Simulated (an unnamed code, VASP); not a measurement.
# NiSe (Sederholmite) in two plane-wave programs

One calculation is typed for both programs; each brings its own data sets and cutoff. How far apart do they land? The cell comes out of the VASP series on this material, whose earlier steps may have relaxed, scaled or displaced it; both programs get it as it stands.

Method: plane waves, with VASP 6.6.1 beside it; relaxation of cell and atoms at LDA, DFT+U, in the unnamed code.

## Step 1: Starting point

Symmetry: P6_3/mmc, No. 194, hexagonal system. The conventional cell has a = 3.598 Å, b = 3.598 Å, c = 5.303 Å, α = 90.00°, β = 90.00°, γ = 120.00°. Se has 6 Ni at 2.46 Å nearest. Ni has 6 Se at 2.46 Å and 2 Ni at 2.65 Å nearest. Farther neighbours and most contacts between anions are not listed.

Structure file:

```cif
data_structure
_symmetry_space_group_name_H-M 'P6_3/mmc'
_symmetry_Int_Tables_number 194
_cell_length_a 3.5975
_cell_length_b 3.5975
_cell_length_c 5.3028
_cell_angle_alpha 90.000
_cell_angle_beta 90.000
_cell_angle_gamma 120.000
_cell_volume 59.43
loop_
_atom_site_label
_atom_site_type_symbol
_atom_site_symmetry_multiplicity
_atom_site_Wyckoff_symbol
_atom_site_fract_x
_atom_site_fract_y
_atom_site_fract_z
_atom_site_occupancy
Se1 Se 2 c 0.66667 0.33333 0.75000 1
Ni1 Ni 2 a 0.00000 0.00000 0.50000 1
```

## Step 2: unnamed code: relaxation of cell and atoms, LDA, DFT+U

The unnamed code runs on its default PAW (the set named soft_2) files.

The relaxed volume is the usual yardstick between codes: its relative difference is about their pressure difference at one cell divided by the bulk modulus.

Contents of input.yaml:

```yaml
crystal:
  lattice:
    - [3.5975257383, 0.0, 0.0]
    - [-1.7987628692, 3.1155486802, 0.0]
    - [0.0, 0.0, 5.3027573964]
  atoms:
    - { symbol: Se, position: [0.6666666667, 0.3333333333, 0.75] }
    - { symbol: Se, position: [0.3333333333, 0.6666666667, 0.25] }
    - { symbol: Ni, position: [0.0, 0.0, 0.5], spin: 1.0 }
    - { symbol: Ni, position: [0.0, 0.0, 0.0], spin: -1.0 }
hamiltonian:
  xc: lda
  pseudopotentials: { kind: paw }
  hubbard: { sites: [{ species: Ni, l: d, u_eff: 6.2 }] }
magnetization:
  spin_polarized: true
kpoints:
  mp_grid: { grid: [12, 12, 6] }
scf:
  occupations: { method: gaussian, width: 0.05 }
relax:
  f_tol: 0.01
  max_steps: 60
  cell: { stress_tol: 0.05 }
output:
  forces: true
  stress: true
  write_density: true
  write_potential: true
  elf: true
  volumetric_format: npy
```

Command:

```console
dft run input.yaml --threads 4 --pin off --max-ram 9216MiB --backend cpu --events-out ev --progress --plain --runs-dir out
```

Numbers of over 12 decimals in the logs are rounded to 6 here.

The program printed:

```text
Se: projections on atomic orbitals take those of the free atom [Ar] 3d10 4s2 4p4, of charge +0.00 (hamiltonian.pseudopotentials.projection_atoms); the dataset's partial waves leave at most 2.3e-6 of an orbital's norm unspanned inside its sphere
Ni: projections on atomic orbitals take those of the free atom [Ne] 3s2 3p6 3d8 4s2, of charge +0.00 (hamiltonian.pseudopotentials.projection_atoms); the dataset's partial waves leave at most 1.6e-6 of an orbital's norm unspanned inside its sphere
Engine: dft, aarch64-unknown-linux-gnu
Pseudopotentials: kind: paw
Pseudopotential: Se, paw, valence charge 16, recommended cutoff 420 eV (normal), Se.paw
Pseudopotential: Ni, paw, valence charge 18, recommended cutoff 420 eV (normal), Ni.paw
Functional definition: SPW92
  exchange = slater_x
  correlation = pw_c
Crystal: 4 atoms, lattice volume = 59.435 Å³
Basis set: ecut = 420 eV, 1145 PW (Γ)
Bands: 42, of which v1, the nominal top of the filled ones, is band 34 counted from 1 (33 counted from 0)
Symmetry: 12 space group operations
Space group: P-3m1 (ITA 164), of the structure as read, at distance tolerance 3.9e-5 Å
Magnetic group: BNS 194.269 (UNI 1499), of the structure as read, at distance tolerance 3.9e-5 Å
k-points: 100 of 864
Non-local potential: Se, projectors of the file, l = 0: 2, l = 1: 2, l = 2: 3, l = 3: 1
Non-local potential: Ni, projectors of the file, l = 0: 3, l = 1: 2, l = 2: 3, l = 3: 1
PAW form: soft (Blöchl's): semilocal exchange-correlation on the pseudo side does not see the compensation charge
PAW frozen core: Se, regenerated for the run's functional, and the local potential with it (the file was generated under x = pbe(κ = 0.804, μ = 0.219515), c = pbe(β = 0.066725))
PAW frozen core: Ni, regenerated for the run's functional, and the local potential with it (the file was generated under x = pbe(κ = 0.804, μ = 0.219515), c = pbe(β = 0.066725))
PAW one-centre angular grid: Se, 590 points (default); XC on 64 Gauss nodes
PAW one-centre angular grid: Ni, 590 points (default); XC on 64 Gauss nodes
Initial density: superposition of atomic densities (chi_scale 0.1, normalization cell)
Starting moments: Σ|m| = 2 μB on 2 of 4 sites
Starting magnetic order: altermagnet, g-wave, bulk spin-momentum locking; spin-degenerate planes through Γ normal to [0 0 1], [1 -1 0], [1 2 0], [2 1 0] of the run's lattice
Initial wavefunctions: pseudopotential atomic-orbital guess
Functional: x = slater, c = lda
SCF iter   1: F=—  HF=-22311.399994 eV  |F-HF|=—  |Δ(HF+E_count)|=         —  Δρ=1.25e-1 (↑1.25e-1 ↓1.25e-1)  dr2=2.42e1  dr2_m=2.15e0  M=-0.000 μB ∫|m|=0.557 μB  β_m=0.30  ethr=3.10e-3  ⟨swp⟩=5.4  Hψ=28660  notcnv=0  defer=16
preconditioner: auto → Kerker (q_TF=auto, 2.790 Å⁻¹)  [metal: Δε(μ)=0.009 eV  Ē_g=11.346 eV  σ=0.050 eV  W_gap=0.10  n_scr=22 (ndim 8)  ℏωp=27.2 eV  f_vac=0.000  D(μ)=2.20/eV (n_scr^D=22)]
spin=Collinear: Kerker preconditioning applied to the charge; magnetization (m = ρ↑ − ρ↓) channel mixes plain (no charge-response kernel on spin).
SCF iter   2: F=—  HF=-22309.284860 eV  |F-HF|=—  |Δ(HF+E_count)|=    2.12e0  Δρ=3.46e-2 (↑3.46e-2 ↓3.46e-2)  dr2=1.62e0  dr2_m=4.07e-1  M=-0.000 μB ∫|m|=0.951 μB  β_m=0.30  ethr=3.10e-3  ⟨swp⟩=3.1  Hψ=18835  notcnv=0  defer=592
SCF iter   3: F=—  HF=-22309.160637 eV  |F-HF|=—  |Δ(HF+E_count)|=   1.24e-1  Δρ=2.80e-2 (↑2.80e-2 ↓2.80e-2)  dr2=1.33e0  dr2_m=2.44e-1  M=-0.000 μB ∫|m|=0.911 μB  β_m=0.30  ethr=2.39e-3  ⟨swp⟩=2.0  Hψ=10978  notcnv=0  defer=586
SCF iter   4: F=—  HF=-22308.984294 eV  |F-HF|=—  |Δ(HF+E_count)|=   1.76e-1  Δρ=2.84e-2 (↑2.83e-2 ↓2.84e-2)  dr2=1.34e0  dr2_m=3.74e-2  M=0.000 μB ∫|m|=1.305 μB  β_m=1.00  ethr=1.95e-3  ⟨swp⟩=3.0  Hψ=12576  notcnv=0  defer=582
SCF iter   5: F=—  HF=-22309.038275 eV  |F-HF|=—  |Δ(HF+E_count)|=   5.40e-2  Δρ=8.85e-3 (↑8.85e-3 ↓8.82e-3)  dr2=1.38e-1  dr2_m=3.27e-4  M=-0.000 μB ∫|m|=1.310 μB  β_m=0.30  ethr=1.95e-3  ⟨swp⟩=2.1  Hψ=11026  notcnv=0  defer=562
SCF iter   6: F=—  HF=-22309.076969 eV  |F-HF|=—  |Δ(HF+E_count)|=   3.87e-2  Δρ=1.15e-2 (↑1.15e-2 ↓1.12e-2)  dr2=1.84e-1  dr2_m=4.88e-3  M=0.002 μB ∫|m|=1.247 μB  β_m=0.30  ethr=2.03e-4  ⟨swp⟩=3.0  Hψ=12941  notcnv=0  defer=562
SCF iter   7: F=—  HF=-22309.135603 eV  |F-HF|=—  |Δ(HF+E_count)|=   5.86e-2  Δρ=4.78e-3 (↑4.78e-3 ↓4.39e-3)  dr2=6.95e-3  dr2_m=1.00e-2  M=-0.001 μB ∫|m|=1.383 μB  β_m=1.00  ethr=2.03e-4  ⟨swp⟩=2.4  Hψ=11148  notcnv=0  defer=562
SCF iter   8: F=—  HF=-22309.170982 eV  |F-HF|=—  |Δ(HF+E_count)|=   3.54e-2  Δρ=4.11e-3 (↑4.11e-3 ↓3.95e-3)  dr2=2.26e-2  dr2_m=7.47e-4  M=0.004 μB ∫|m|=1.409 μB  β_m=1.00  ethr=1.02e-5  ⟨swp⟩=2.0  Hψ=12143  notcnv=0  defer=562
SCF iter   9: F=—  HF=-22309.197924 eV  |F-HF|=—  |Δ(HF+E_count)|=   2.69e-2  Δρ=4.13e-3 (↑4.13e-3 ↓3.85e-3)  dr2=5.46e-3  dr2_m=6.40e-3  M=-0.000 μB ∫|m|=1.481 μB  β_m=1.00  ethr=1.02e-5  ⟨swp⟩=2.0  Hψ=9695  notcnv=0  defer=562
SCF iter  10: F=—  HF=-22309.218017 eV  |F-HF|=—  |Δ(HF+E_count)|=   2.01e-2  Δρ=5.02e-3 (↑5.02e-3 ↓5.01e-3)  dr2=7.24e-3  dr2_m=1.19e-2  M=0.001 μB ∫|m|=1.581 μB  β_m=1.00  ethr=8.02e-6  ⟨swp⟩=1.7  Hψ=8660  notcnv=0  defer=562
[...]
k-point 1 ↑: bands = [... 30 lower, 11.5398, 13.0526, 13.1418, 13.4335, 15.2955, 15.4696, 17.1723, 17.8311, ... 4 higher]
  k-point 2 ↑: bands = [... 30 lower, 11.1685, 12.1110, 13.4700, 13.6567, 15.2325, 15.3754, 17.8262, 18.5928, ... 4 higher]
  k-point 241 ↓: bands = [... 30 lower, 10.4080, 11.4511, 12.3359, 13.1056, 13.7145, 15.5320, 17.4515, 17.5524, ... 4 higher]
Occupation matrices written to <dir>
--- The result so far, ahead of a search for a lower minimum behind the relaxation; the run's own can be another ---
--- Relaxed structure (12 steps of the walk, 12 accepted, 2 SCFs on fresh bases) ---
  F+E_penalty+E_count = -22309.42895683 eV   max|allowed force component| = 2.017e-4 eV/Å   (the final SCF, on the basis selected at the relaxed cell)
  cell:  # Å, volume = 61.2771 Å³
    - [3.653932, 7.3336196677196695e-6, 0.020559]
    - [-1.826960, 3.164387, -1.734723475976807e-18]
    - [0.030304, 0.017496, 5.299882]
  atoms:
    - { symbol: Se, position: [0.667320, 0.333660, 0.751136] }
    - { symbol: Se, position: [0.332680, 0.666340, 0.248864] }
    - { symbol: Ni, position: [8.673617379884035e-19, 4.336808689942018e-19, 0.500000] }
    - { symbol: Ni, position: [0, 0, 0] }
--- Search for a lower minimum behind the relaxation: the rows below count on from the relaxation's ---
iter 1 solved again at ethr=5.78e-8 eV; its pass at ethr=3.10e-3 eV (dr2=3.93e-5 eV) is discarded
SCF iter   1: F=—  HF=-22309.428957 eV  |F-HF|=—  |Δ(HF+E_count)|=         —  Δρ=2.29e-7 (↑2.29e-7 ↓1.50e-7)  dr2=3.68e-11  dr2_m=5.93e-12  M=-0.090 μB ∫|m|=2.419 μB  β_m=0.30  ethr=5.78e-8  ⟨swp⟩=3.0  Hψ=129081  notcnv=0
eigensolver tolerance schedule: the retry pair's looser diagonalisation over-reported the residual by 1067743.41 of it (diagonalisation noise at an unbounded share of the residual, at the tolerance the schedule requests for it); recorded, not acted on — ethr = c·dr2/N_el stays at c = 1.0e-1
spin=Collinear: Kerker preconditioning applied to the charge; magnetization (m = ρ↑ − ρ↓) channel mixes plain (no charge-response kernel on spin).
SCF iter   2: F=-22309.428957 eV  HF=-22309.428957 eV  |F-HF|=3.64e-12  |Δ(HF+E_count)|=   1.08e-8  Δρ=8.54e-8 (↑8.36e-8 ↓8.54e-8)  dr2=3.87e-12  dr2_m=1.45e-12  M=-0.090 μB ∫|m|=2.419 μB  ethr=1.00e-12  ⟨swp⟩=4.7  Hψ=70956  notcnv=0
SCF 1 converged in 2 iterations: F = -22309.428957 eV  dr2 = 3.87e-12
a single-point calculation of the run's input, under the relaxation's own `scf.mixing.negative_modes` where the relaxation goes by `scf.lower_state_search: light` itself or types `scf.max_iter`, was made at the relaxed geometry, from the density of the relaxation's final state, in 2 SCF iterations in all. It converged +0.0 meV from the relaxation's final energy, with moments (-0.01, -0.01, 1.02, -1.08 Bohr magnetons, atom by atom), which does not count as lower, and the relaxation's result stands. No further magnetic order was relaxed to its end, and one can end lower (see `relax.adjacent_minimum`). [rest of the remark cut]
SCF converged after 18 iterations
Magnetization: -0.0896 μB (33.9552 up, 34.0448 down)
Absolute magnetization: 2.4233 μB (∫|ρ↑−ρ↓|, with the PAW one-centre terms)
Spin contamination: 1.2679 ħ² per cell (⟨S²⟩ above its minimum at these occupations)
Per-site moments (μB) at R_I (Å): [(-0.0095681, 1.020974), (-0.0095681, 1.020974), (1.018880, 1.025541), (-1.075364, 1.020974)]
Free energy (F): -22309.428957 eV
Harris-Foulkes:  -22309.428957 eV  (|F-HF|=1.82e-11)
Internal energy: -22309.428095 eV  (E = F + TS)
E sigma→0 (E₀):  -22309.428526 eV
Entropy (-TS):   -0.000861 eV (-0.215 meV/atom)
Fermi energy:    13.794443 eV
--- Per-component energies (eV) ---
  E_band       = -1363.069805
  E_kinetic    = 808.296325
  E_local      = -12106.797517  (includes V_loc(G=0)·N_el)
  E_nonlocal   = 120.369187
  E_hartree    = 5463.358898
  E_xc         = -375.761371
  E_vxc        = -415.227346  (∫ρ·V_xc dr)
  E_hubbard    = 3.841312  (on-site DFT+U / exact-exchange correction)
  E_vhub       = -46.715409  (the Hubbard potential's part of the band-sum identity)
  E_paw        = -6794.947155  (= ΣΔE_a)
  E_vpaw       = -649.712518  (= ΣTr[D̂ρ^β])
  E_aug_tail   = -0.000299  (compensation charges beyond the density's cutoff)
  E_ewald      = -9433.090440
  E_core_change = 5.302965  (= ΣΔE_core)
  E_smearing   = -0.000861  (= −TS)
  E_closure    = 0.000000  (closes the sum)
  Σ components = -22309.428957   (vs F -22309.428957, Δ=0.00e0)
--- Forces (eV/Å), atoms counted from 1 ---
  atom   1  Se     0.00007930     0.00004578    -0.00020175
  atom   2  Se    -0.00007930    -0.00004578     0.00020175
  atom   3  Ni    -0.00000000     0.00000000     0.00000000
  atom   4  Ni     0.00000000     0.00000000     0.00000000
  max |Σ_I F_I| component: 2.71e-20 eV/Å
--- Stress (GPa, compression-positive) ---
       -0.012088       0.000021      -0.001898
        0.000021      -0.012112      -0.001096
       -0.001897      -0.001095      -0.007186
  P = ⅓ Tr σ = -0.0105 GPa (-0.105 kbar)
--- Band table (eV; the first three rows and the last of 484) ---
  k-point 0 ↑: bands = [... 30 lower, 11.8295, 12.7924, 12.8019, 14.1869, 15.3202, 15.5052, 16.9110, 17.2283, ... 4 higher]
  k-point 1 ↑: bands = [... 30 lower, 11.5398, 13.0526, 13.1418, 13.4335, 15.2955, 15.4696, 17.1723, 17.8311, ... 4 higher]
  k-point 2 ↑: bands = [... 30 lower, 11.1685, 12.1110, 13.4700, 13.6567, 15.2325, 15.3754, 17.8262, 18.5928, ... 4 higher]
  k-point 241 ↓: bands = [... 30 lower, 10.4080, 11.4511, 12.3359, 13.1056, 13.7145, 15.5320, 17.4515, 17.5524, ... 4 higher]
--- Relaxed structure (12 steps of the walk, 12 accepted, 2 SCFs on fresh bases) ---
  F+E_penalty+E_count = -22309.42895683 eV   max|allowed force component| = 2.017e-4 eV/Å   (the final SCF, on the basis selected at the relaxed cell)
  cell:  # Å, volume = 61.2771 Å³
    - [3.653932, 7.3336196677196695e-6, 0.020559]
    - [-1.826960, 3.164387, -1.734723475976807e-18]
    - [0.030304, 0.017496, 5.299882]
  atoms:
    - { symbol: Se, position: [0.667320, 0.333660, 0.751136] }
    - { symbol: Se, position: [0.332680, 0.666340, 0.248864] }
    - { symbol: Ni, position: [8.673617379884035e-19, 4.336808689942018e-19, 0.500000] }
    - { symbol: Ni, position: [0, 0, 0] }
```

It took 11 min on 4 threads of Arm Neoverse V1, shared host; peak memory 3.7 GiB.

[end of part 1 of 2]

[Lines on the potential files, build, host, timing and source positions are cut from VASP's logs without a mark.]

[Logs are printed without paths, hosts, clocks, repeated set-up lines and the standing remarks that a program may print on its own settings, such as how far it seeks lower states.]

[Hosts, paths, dates, database ids (printed as entryN), source tags and the programs' standing remarks are cut or masked in the printed files.]
